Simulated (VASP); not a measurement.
A run of VASP 6.6.1:

The input INCAR:

```
SYSTEM = TiPd3
ALGO = Normal ; EDIFF = 1E-6
ENCUT = 520 ; GGA = PE
ISIF = 2 ; ISMEAR = -1
LASPH = .True. ; LCHARG = .False.
LREAL = .False. ; LWAVE = .False.
NBANDS = 29 ; NELM = 100
PREC = Accurate ; SIGMA = 0.05
```

File KPOINTS:

```
k-points
0
Gamma
  10 10 10
  0 0 0
```

POSCAR

```
TiPd3
1.0
    3.8200000000      0.0000000000      0.0000000000
    0.0000000000      3.8200000000      0.0000000000
    0.0000000000      0.0000000000      3.8200000000
Ti Pd
1 3
Direct
    0.0000000000      0.0000000000      0.0000000000
    0.0000000000      0.5000000000      0.5000000000
    0.5000000000      0.0000000000      0.5000000000
    0.5000000000      0.5000000000      0.0000000000
```

Potentials or basis: VASP PAW PBE potentials, release 64 (Ti_sv, Pd).

The run is started by

```console
$ cat potpaw_PBE.64/Ti_sv/POTCAR potpaw_PBE.64/Pd/POTCAR > POTCAR
$ mpirun -np 1 vasp_std > vasp.out
```

Hardware: 1 thread of AMD EPYC 7R13 Processor (Zen 3) (shared host).

Task: How long does it take, and how much memory?

Result: It took 74 s on 1 thread of AMD EPYC 7R13 Processor (Zen 3), with other jobs on the host, peak memory 0.18 GiB. Counts: scf iterations 16, k points 56.
